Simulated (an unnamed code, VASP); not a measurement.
# Cross-check of Ga2O3 between VASP and the unnamed code

Wanted: the spread between two codes on one cell, functional and k mesh. The cell is taken from a series of runs on this material, whose earlier steps may have relaxed, scaled, displaced or heated it; both programs get it as it stands.

Program: the unnamed code. Level of theory: plane waves, with VASP 6.6.1 beside it; LDA. Results are calculated unless marked as measured.

**1. The structure**

The structure is monoclinic, space group C2/m (No. 12). Conventional cell: a = 12.214 Å, b = 3.037 Å, c = 5.798 Å, α = 90.00°, β = 103.83°, γ = 90.00°. Nearest to Ga lie 6 O at 1.94 to 2.07 Å. Ga has 4 O at 1.83 to 1.86 Å nearest. Nearest to O lie 3 Ga at 1.83 to 1.94 Å. O has 4 Ga at 1.86 to 2.07 Å nearest. Nearest to O lie 3 Ga at 1.83 to 1.94 Å. Farther neighbours and most contacts between anions are not listed.

As a file:

```
Ga O
1.0
     6.10700   -1.51855    0.00000
     6.10700    1.51855    0.00000
    -1.38599    0.00000    5.63001
Ga O
4 6
Direct
  0.34134 0.34134 0.68598
  0.65866 0.65866 0.31402
  0.90950 0.90950 0.20540
  0.09050 0.09050 0.79460
  0.50410 0.50410 0.74340
  0.49590 0.49590 0.25660
  0.82670 0.82670 0.43680
  0.17330 0.17330 0.56320
  0.83550 0.83550 0.89020
  0.16450 0.16450 0.10980
```

**2. VASP: single point, LDA**

With cell and atoms fixed, the geometry can't cause a difference; cores, projectors, grids and the points listed under the comparison can.

Lines of VASP's logs that name or quote its potential files are left out.

The input, INCAR:

```
SYSTEM = Ga2O3
PREC = Accurate
ENCUT = 520
EDIFF = 1E-06
NELM = 120
ISMEAR = 0
SIGMA = 0.01
LREAL = .FALSE.
ALGO = Normal
GGA = PW92
NBANDS = 54
LORBIT = 11
LWAVE = .FALSE.
LCHARG = .FALSE.
ISIF = 2
LASPH = .TRUE.
GGA_COMPAT = .FALSE.
EFERMI = MIDGAP
KPAR = 2
```

The input, POSCAR:

```
Ga2O3
1.0
    6.1070000000     -1.5185500000      0.0000000000
    6.1070000000      1.5185500000      0.0000000000
   -1.3859888959      0.0000000000      5.6300087380
Ga O
4 6
Direct
    0.3413400000      0.3413400000      0.6859800000
    0.6586600000      0.6586600000      0.3140200000
    0.9095000000      0.9095000000      0.2054000000
    0.0905000000      0.0905000000      0.7946000000
    0.5041000000      0.5041000000      0.7434000000
    0.4959000000      0.4959000000      0.2566000000
    0.8267000000      0.8267000000      0.4368000000
    0.1733000000      0.1733000000      0.5632000000
    0.8355000000      0.8355000000      0.8902000000
    0.1645000000      0.1645000000      0.1098000000
```

The input, KPOINTS:

```
Automatic mesh
0
Gamma
8 8 4
0 0 0
```

The projector-augmented-wave data sets are Ga_d and O (LDA family, release 64).

Command:

```console
$ mpirun -np 2 vasp_std
```

Numbers of over 12 decimals in the logs are rounded to 6 here.

Output:

```text
[banner, memory and clock lines left out]
running    2 mpi-ranks, on    1 nodes
 distrk:  each k-point on    1 cores,    2 groups
 distr:  one band on    1 cores,    1 groups

 POSCAR found type information on POSCAR GaO
 POSCAR found :  2 types and      10 ions
|                                                                             |
|               ----> ADVICE to this user running VASP <----                  |
|                                                                             |
|     You enforced a specific xc type in the INCAR file but a different       |
|     [... a line on the potential file left out ...]
|     I HOPE YOU KNOW WHAT YOU ARE DOING!                                     |
|                                                                             |

 LDA part: xc-table for (Slater(with rela. corr.)+PW92), standard interpolation
 POSCAR, INCAR and KPOINTS ok, starting setup
 FFT: planning ... GRIDC
 FFT: planning ... GRID_SOFT
 FFT: planning ... GRID
 WAVECAR not read
 entering main loop
       N       E                     dE             d eps       ncg     rms          rms(c)
DAV:   1     0.120446573932E+04    0.12045E+04   -0.40251E+04  9850   0.299E+03
DAV:   2     0.191793771277E+03   -0.10127E+04   -0.95677E+03  8584   0.817E+02
DAV:   3    -0.567396307045E+02   -0.24853E+03   -0.24161E+03  9784   0.263E+02
DAV:   4    -0.766432850512E+02   -0.19904E+02   -0.19695E+02 10410   0.809E+01
DAV:   5    -0.773774134333E+02   -0.73413E+00   -0.73259E+00 10926   0.158E+01    0.171E+01
DAV:   6    -0.683726052979E+02    0.90048E+01   -0.31227E+01 15600   0.630E+01    0.482E+00
DAV:   7    -0.684215921465E+02   -0.48987E-01   -0.32611E+00  9286   0.102E+01    0.335E+00
DAV:   8    -0.683064885519E+02    0.11510E+00   -0.63175E-01 11814   0.714E+00    0.136E+00
DAV:   9    -0.682696367320E+02    0.36852E-01   -0.15813E-01 12290   0.511E+00    0.261E-01
DAV:  10    -0.682705863205E+02   -0.94959E-03   -0.21882E-02 10838   0.112E+00    0.122E-01
DAV:  11    -0.682707127595E+02   -0.12644E-03   -0.23691E-03 11060   0.647E-01    0.833E-02
DAV:  12    -0.682706644446E+02    0.48315E-04   -0.73383E-04 11834   0.425E-01    0.194E-02
DAV:  13    -0.682706692648E+02   -0.48202E-05   -0.14175E-04 11650   0.998E-02    0.565E-03
DAV:  14    -0.682706707372E+02   -0.14723E-05   -0.20678E-05 11578   0.616E-02    0.721E-03
DAV:  15    -0.682706701047E+02    0.63247E-06   -0.16003E-06  5680   0.269E-02
   1 F= -.68270670E+02 E0= -.68270670E+02  d E =0.000000E+00
```

Parts of OUTCAR (step 2):

```text
ion  position               nearest neighbor table
   1  0.341  0.341  0.686-   5 1.94   9 1.94   9 1.94   8 2.01   7 2.07   7 2.07
   2  0.659  0.659  0.314-   6 1.94  10 1.94  10 1.94   7 2.01   8 2.07   8 2.07
   3  0.910  0.910  0.205-   6 1.83   6 1.83   9 1.83   7 1.86
   4  0.090  0.090  0.795-   5 1.83   5 1.83  10 1.83   8 1.86
   5  0.504  0.504  0.743-   4 1.83   4 1.83   1 1.94
   6  0.496  0.496  0.257-   3 1.83   3 1.83   2 1.94
   7  0.827  0.827  0.437-   3 1.86   2 2.01   1 2.07   1 2.07
   8  0.173  0.173  0.563-   4 1.86   1 2.01   2 2.07   2 2.07
   9  0.836  0.836  0.890-   3 1.83   1 1.94   1 1.94
  10  0.164  0.164  0.110-   4 1.83   2 1.94   2 1.94

  LATTYP: Found a base centered monoclinic cell.
 ALAT       =    12.2140000000
 B/A-ratio  =     0.2486572785
 C/A-ratio  =     0.4747093499
 COS(beta)  =    -0.2390419096

 Subroutine GETGRP returns: Found  4 space group operations
 (whereof  4 operations were pure point group operations)

The static configuration has the point symmetry C_2h.

 Found     78 irreducible k-points:

   k-points           NKPTS =     78   k-points in BZ     NKDIM =     78   number of bands    NBANDS=     54

   dimension x,y,z NGX =    48 NGY =   48 NGZ =   48
   dimension x,y,z NGXF=    96 NGYF=   96 NGZF=   96

   ENCUT  =  520.0 eV  38.22 Ry    6.18 a.u.  11.70 11.70 10.78*2*pi/ulx,y,z

   NELECT =      88.0000    total number of electrons

 k-points in reciprocal lattice and weights: Automatic mesh
   0.00000000  0.00000000  0.00000000       0.004
   0.12500000  0.00000000  0.00000000       0.016
   0.25000000  0.00000000  0.00000000       0.016
   0.37500000  0.00000000  0.00000000       0.016
   0.50000000  0.00000000  0.00000000       0.008
   0.12500000  0.12500000  0.00000000       0.008
   0.25000000  0.12500000  0.00000000       0.016
   0.37500000  0.12500000  0.00000000       0.016
   0.50000000  0.12500000  0.00000000       0.016
[...]
-0.37500000  0.37500000  0.50000000       0.008
   0.50000000  0.50000000  0.50000000       0.004

 average (electrostatic) potential at core
       1 -65.4630       2 -65.4630       3 -65.6284       4 -65.6284       5 -71.1379
       6 -71.1379       7 -71.2670       8 -71.2670       9 -70.8495      10 -70.8495

 E-fermi :   4.7903

 k-point     1 :       0.0000    0.0000    0.0000
  band No.  band energies     occupation
    ...
     40       2.9251      2.00000
     41       2.9448      2.00000
     42       3.1345      2.00000
     43       3.3307      2.00000
     44       3.5983      2.00000
     45       5.9598      0.00000
     46       9.1757      0.00000
     47      10.1609      0.00000
     48      10.2428      0.00000
     49      11.2194      0.00000
    ...

 k-point     2 :       0.1250    0.0000    0.0000
  band No.  band energies     occupation
    ...
     40       2.5535      2.00000
     41       2.7194      2.00000
     42       3.0485      2.00000
     43       3.2477      2.00000
     44       3.5962      2.00000
     45       6.8016      0.00000
     46       9.4446      0.00000
     47      10.4558      0.00000
     48      10.7032      0.00000
     49      11.7011      0.00000
    ...

 k-point     3 :       0.2500    0.0000    0.0000
  band No.  band energies     occupation
    ...
     40       2.4387      2.00000
     41       2.5447      2.00000
     42       2.8635      2.00000
     43       3.0882      2.00000
     44       3.5757      2.00000
     45       8.2729      0.00000
     46       9.7642      0.00000
     47      10.4359      0.00000
     48      11.4465      0.00000
     49      11.9147      0.00000
    ...

  Total       -1.5696118     -1.5076849     -1.9367564      0.0000000      0.0000000      0.0093557
  in kB      -24.0827873    -23.1326340    -29.7159416      0.0000000      0.0000000      0.1435453
  external PRESSURE =     -25.6437876 kB  Pullay stress =       0.0000000 kB

  energy-cutoff  :      520.00
  volume of cell :      104.42
      direct lattice vectors                 reciprocal lattice vectors
     6.107000000 -1.518550000  0.000000000     0.081873260 -0.329261467  0.020155462
     6.107000000  1.518550000  0.000000000     0.081873260  0.329261467  0.020155462
    -1.385988896  0.000000000  5.630008738     0.000000000  0.000000000  0.177619618

 POSITION                                       TOTAL-FORCE (eV/Angst)
 -----------------------------------------------------------------------------------
      3.21837      0.00000      3.86207         0.014956      0.000000     -0.048775
      7.60965      0.00000      1.76794        -0.014956      0.000000      0.048775
     10.82395      0.00000      1.15640        -0.043771      0.000000     -0.053094
      0.00406      0.00000      4.47360         0.043771      0.000000      0.053094
      5.12673      0.00000      4.18535        -0.092188      0.000000     -0.005085
      5.70128      0.00000      1.44466         0.092188      0.000000      0.005085
      9.49191      0.00000      2.45919        -0.055186      0.000000      0.061304
      1.33610      0.00000      3.17082         0.055186      0.000000     -0.061304
      8.97099      0.00000      5.01183         0.027291      0.000000      0.027739
      1.85702      0.00000      0.61817        -0.027291      0.000000     -0.027739
 -----------------------------------------------------------------------------------
    total drift:                                0.000000      0.000000      0.000000

  FREE ENERGIE OF THE ION-ELECTRON SYSTEM (eV)
  ---------------------------------------------------
  free  energy   TOTEN  =       -68.2706701047 eV

  energy  without entropy=      -68.2706701047  energy(sigma->0) =      -68.27067010

 total charge
# of ion       s       p       d       tot
------------------------------------------
    1        0.671   0.745  10.259  11.675
    2        0.671   0.745  10.259  11.675
    3        0.742   0.888  10.281  11.911
    4        0.742   0.888  10.281  11.911
    5        1.538   3.531   0.000   5.069
    6        1.538   3.531   0.000   5.069
    7        1.547   3.489   0.000   5.036
    8        1.547   3.489   0.000   5.036
    9        1.541   3.498   0.000   5.039
   10        1.541   3.498   0.000   5.039
--------------------------------------------------
tot         12.076  24.302  41.081  77.459

[... 3 further parts left out ...]
```

The run ends at a pressure of -2.56 GPa, with forces up to 0.092 eV/Å.

**3. The unnamed code: single point, LDA**

The unnamed code runs on its default PAW (the set named soft_2) files.

The same cell, functional (in two slightly different forms) and mesh now go to the unnamed code, which takes its cutoff from its data sets.

The input, input.yaml:

```yaml
crystal:
  lattice:
    - [6.107, -1.51855, 0.0]
    - [6.107, 1.51855, 0.0]
    - [-1.3859888959, 0.0, 5.630008738]
  atoms:
    - { symbol: Ga, position: [0.34134, 0.34134, 0.68598] }
    - { symbol: Ga, position: [0.65866, 0.65866, 0.31402] }
    - { symbol: Ga, position: [0.9095, 0.9095, 0.2054] }
    - { symbol: Ga, position: [0.0905, 0.0905, 0.7946] }
    - { symbol: O, position: [0.5041, 0.5041, 0.7434] }
    - { symbol: O, position: [0.4959, 0.4959, 0.2566] }
    - { symbol: O, position: [0.8267, 0.8267, 0.4368] }
    - { symbol: O, position: [0.1733, 0.1733, 0.5632] }
    - { symbol: O, position: [0.8355, 0.8355, 0.8902] }
    - { symbol: O, position: [0.1645, 0.1645, 0.1098] }
kpoints:
  mp_grid: { grid: [8, 8, 4] }
scf:
  occupations: { method: fixed }
hamiltonian:
  xc: lda
  pseudopotentials: { kind: paw }
output:
  optics:
    e_range: [0, 14]
    de: 0.05
    sigma: 0.1
    nscf_kmesh: { grid: [8, 8, 4] }
    bands: { spectra_wanted_up_to: 14 }
```

Command:

```console
$ dft run input.yaml --threads 4 --pin off --max-ram 8192MiB --backend cpu --events-out ev --progress --plain --runs-dir out
```

Output:

```text
basis.fft_grid_basis auto: the FFT boxes are laid along the combinations [[1, -1, 0], [0, 1, 0], [0, 0, 1]] of the cell's own vectors, 3.037, 6.293 and 5.798 Å long. The dense box has 24×45×40 points. Along the cell's own vectors, as sized, it would have 45×45×40, 1.88 times as many. Of the 4 symmetry operations that the crystal satisfies within crystal.symmetry.tolerance (time reversal apart; of a slab, those that k [...]
Engine: dft, x86_64-unknown-linux-gnu
Pseudopotentials: kind: paw
Pseudopotential: Ga, paw, valence charge 13, recommended cutoff 420 eV (normal), Ga.paw
Pseudopotential: O, paw, valence charge 6, recommended cutoff 420 eV (normal), O.paw
Functional definition: SPW92
  exchange = slater_x
  correlation = pw_c
Crystal: 10 atoms, lattice volume = 104.423 Å³
Basis set: ecut = 420 eV, 2037 PW (Γ), FFT grids on a1−a2, a2, a3
Bands: 54, of which v1, the nominal top of the filled ones, is band 44 counted from 1 (43 counted from 0)
Symmetry: 4 space group operations
Space group: C2/m (ITA 12), of the structure as read, at distance tolerance 4.7e-5 Å
k-points: 78 of 256
Non-local potential: Ga, projectors of the file, l = 0: 2, l = 1: 2, l = 2: 3, l = 3: 1
Non-local potential: O, projectors of the file, l = 0: 2, l = 1: 2, l = 2: 1
PAW form: soft (Blöchl's): semilocal exchange-correlation on the pseudo side does not see the compensation charge
PAW frozen core: Ga, regenerated for the run's functional, and the local potential with it (the file was generated under x = pbe(κ = 0.804, μ = 0.219515), c = pbe(β = 0.066725))
PAW frozen core: O, regenerated for the run's functional, and the local potential with it (the file was generated under x = pbe(κ = 0.804, μ = 0.219515), c = pbe(β = 0.066725))
PAW one-centre angular grid: Ga, 590 points (default); XC on 64 Gauss nodes
PAW one-centre angular grid: O, 110 points (default); XC on 64 Gauss nodes
Initial density: superposition of atomic densities (neutral atoms: chi_scale 0, normalization atom), corrected by the library's trained network
Initial wavefunctions: pseudopotential atomic-orbital guess
Functional: x = slater, c = lda
SCF iter   1: F=—  HF=-18163.969681 eV  |F-HF|=—  |Δ(HF+E_count)|=         —  Δρ=1.91e-2  dr2=3.17e-1  ethr=1.77e-3  ⟨swp⟩=4.8  Hψ=13373  notcnv=0  defer=619
preconditioner: auto → Resta (q_TF=auto, 2.652 Å⁻¹)  ε∞=4.8  [insulator: Δε(μ)=2.144 eV  Ē_g=17.597 eV  n_scr=34 (ndim 8)  ℏωp=34.1 eV  f_vac=0.014  ε∞_Penn≈4.8]
SCF iter   2: F=—  HF=-18163.877913 eV  |F-HF|=—  |Δ(HF+E_count)|=   9.18e-2  Δρ=4.14e-3  dr2=7.49e-3  ethr=3.61e-4  ⟨swp⟩=2.0  Hψ=6036  notcnv=0  defer=620
SCF iter   3: F=—  HF=-18163.876001 eV  |F-HF|=—  |Δ(HF+E_count)|=   1.91e-3  Δρ=2.02e-3  dr2=2.28e-3  ethr=8.51e-6  ⟨swp⟩=2.4  Hψ=5976  notcnv=0  defer=624
SCF iter   4: F=—  HF=-18163.875443 eV  |F-HF|=—  |Δ(HF+E_count)|=   5.59e-4  Δρ=5.38e-4  dr2=2.06e-4  ethr=2.59e-6  ⟨swp⟩=2.6  Hψ=6842  notcnv=0  defer=624
SCF iter   5: F=—  HF=-18163.875318 eV  |F-HF|=—  |Δ(HF+E_count)|=   1.25e-4  Δρ=1.43e-4  dr2=1.50e-5  ethr=2.34e-7  ⟨swp⟩=2.0  Hψ=7026  notcnv=0  defer=323
SCF iter   6: F=—  HF=-18163.875323 eV  |F-HF|=—  |Δ(HF+E_count)|=   5.27e-6  Δρ=2.46e-5  dr2=5.13e-7  ethr=1.71e-8  ⟨swp⟩=2.7  Hψ=7366  notcnv=0  defer=304
SCF iter   7: F=—  HF=-18163.875322 eV  |F-HF|=—  |Δ(HF+E_count)|=   5.56e-7  Δρ=1.26e-5  dr2=1.37e-7  ethr=5.83e-10  ⟨swp⟩=2.0  Hψ=7291  notcnv=0  defer=302
SCF iter   8: F=—  HF=-18163.875322 eV  |F-HF|=—  |Δ(HF+E_count)|=   4.23e-8  Δρ=3.86e-6  dr2=1.16e-8  ethr=1.56e-10  ⟨swp⟩=2.0  Hψ=7153  notcnv=0  defer=302
SCF iter   9: F=—  HF=-18163.875322 eV  |F-HF|=—  |Δ(HF+E_count)|=  3.17e-10  Δρ=8.69e-7  dr2=6.14e-10  ethr=1.32e-11  ⟨swp⟩=3.0  Hψ=7320  notcnv=0  defer=302
SCF iter  10: F=—  HF=-18163.875322 eV  |F-HF|=—  |Δ(HF+E_count)|=  2.18e-11  Δρ=4.73e-7  dr2=1.93e-10  ethr=1.00e-12  ⟨swp⟩=2.0  Hψ=7071  notcnv=0  defer=302
SCF iter  11: F=-18163.875322 eV  HF=-18163.875322 eV  |F-HF|=3.64e-12  |Δ(HF+E_count)|=  7.28e-11  Δρ=9.02e-8  dr2=6.86e-12  ethr=1.00e-12  ⟨swp⟩=8.8  Hψ=18608  notcnv=0
SCF 1 converged in 11 iterations: F = -18163.875322 eV  dr2 = 6.86e-12
  greatest PAW one-centre occupation: 0.998 electrons in one spin orbital (limit 2), on the Ga atom at site 1 (counted from 0), in its partial waves of l = 2
NSCF: frozen V_eff on 78 k-points
NSCF: frozen V_eff on 1 k-points
[...]
output.optics: what the bands over the 81 summed would add to eps1, eps2 and the energy-loss function is held between a lower and an upper bound (7 Lanczos steps). eps1, eps2 and their loss function (loss_summed_bands) are given on every row as the summed bands alone make them. Along an axis, on a row where the two bounds hold the loss function to about 1 % of the greater of itself and 0.5 % of |1/eps|, its cell (loss_completed) is given, with the completed eps1 and eps2 that it is formed of (a cell that is left empty reads nan in the table and null in the record). The two bounds hold it so along every axis on all 281 rows up to 14.000 eV. [rest of the remark cut]
SCF converged after 11 iterations
Free energy (F): -18163.875322 eV
Harris-Foulkes:  -18163.875322 eV  (|F-HF|=3.64e-12)
Internal energy: -18163.875322 eV  (E = F + TS)
E sigma→0 (E₀):  -18163.875322 eV
Fermi energy:    7.833729 eV
--- Per-component energies (eV) ---
  E_band       = -126.255398
  E_kinetic    = 1514.323403
  E_local      = -9096.356764  (includes V_loc(G=0)·N_el)
  E_nonlocal   = 2039.693003
  E_hartree    = 4071.289313
  E_xc         = -703.743857
  E_vxc        = -786.892108  (∫ρ·V_xc dr)
  E_paw        = -8571.816803  (= ΣΔE_a)
  E_vpaw       = -1939.616092  (= ΣTr[D̂ρ^β])
  E_aug_tail   = 0.014523  (compensation charges beyond the density's cutoff)
  E_ewald      = -7424.773589
  E_core_change = 7.495449  (= ΣΔE_core)
  E_smearing   = -0.000000  (= −TS)
  E_closure    = -0.000000  (closes the sum)
  Σ components = -18163.875322   (vs F -18163.875322, Δ=0.00e0)
--- Band table (eV; the first three rows and the last of 78) ---
  k-point 0: bands = [... 40 lower, 7.1643, 7.3495, 7.5418, 7.8138, 10.1608, 13.3890, 14.3775, 14.4459, ... 6 higher]
  k-point 1: bands = [... 40 lower, 7.1807, 7.2535, 7.3559, 7.5645, 11.0934, 13.5735, 14.2089, 14.5898, ... 6 higher]
  k-point 2: bands = [... 40 lower, 7.1650, 7.1949, 7.3198, 7.5274, 12.5192, 12.6372, 14.4269, 14.8780, ... 6 higher]
  k-point 77: bands = [... 40 lower, 7.1793, 7.2130, 7.2284, 7.8279, 12.9239, 13.0410, 13.9742, 14.2362, ... 6 higher]
```

It took 1.7 min on 4 threads of Intel Xeon Platinum 8259CL at 2.50GHz (Skylake/Cascade Lake), shared host; peak memory 3.3 GiB.

The column dr2 measures how far the density is from self-consistency, as an energy; F and HF (Harris–Foulkes) agree once it is small.

**4. Side by side**

Known differences besides the potentials themselves: fixed occupations in the unnamed code, narrow Gaussian smearing in VASP; the cutoff is 420 eV in the unnamed code and 520 eV in VASP; VASP's log shows a relativistic correction to its local exchange, the unnamed code's none. Total energies have different zeros and are not compared.

The two programs side by side:

```tsv
quantity	unnamed code	VASP	difference
gap on the k mesh (eV)	2.327	2.339	-0.012
```

A gap on the mesh is an upper bound, since the band edges may lie between its points.

**5. Results**

```yaml
difference_in_gap_on_the_k_mesh_single_point_lda: -0.012 eV
```

What this shows: The difference in gap on the k mesh is -0.012 eV (single point, LDA), within the 0.08 eV picked in this series as the mark of a large difference. How closely two codes agree says nothing of how well the functional describes the real material.

[Lines on the potential files, build, host, timing and source positions are cut from VASP's logs without a mark.]

[Logs are printed without paths, hosts, clocks, repeated set-up lines and the standing remarks that a program may print on its own settings, such as how far it seeks lower states.]

[Hosts, paths, dates, database ids (printed as entryN), source tags and the programs' standing remarks are cut or masked in the printed files.]

[VASP runs that did not converge can be left out without a line of their own.]
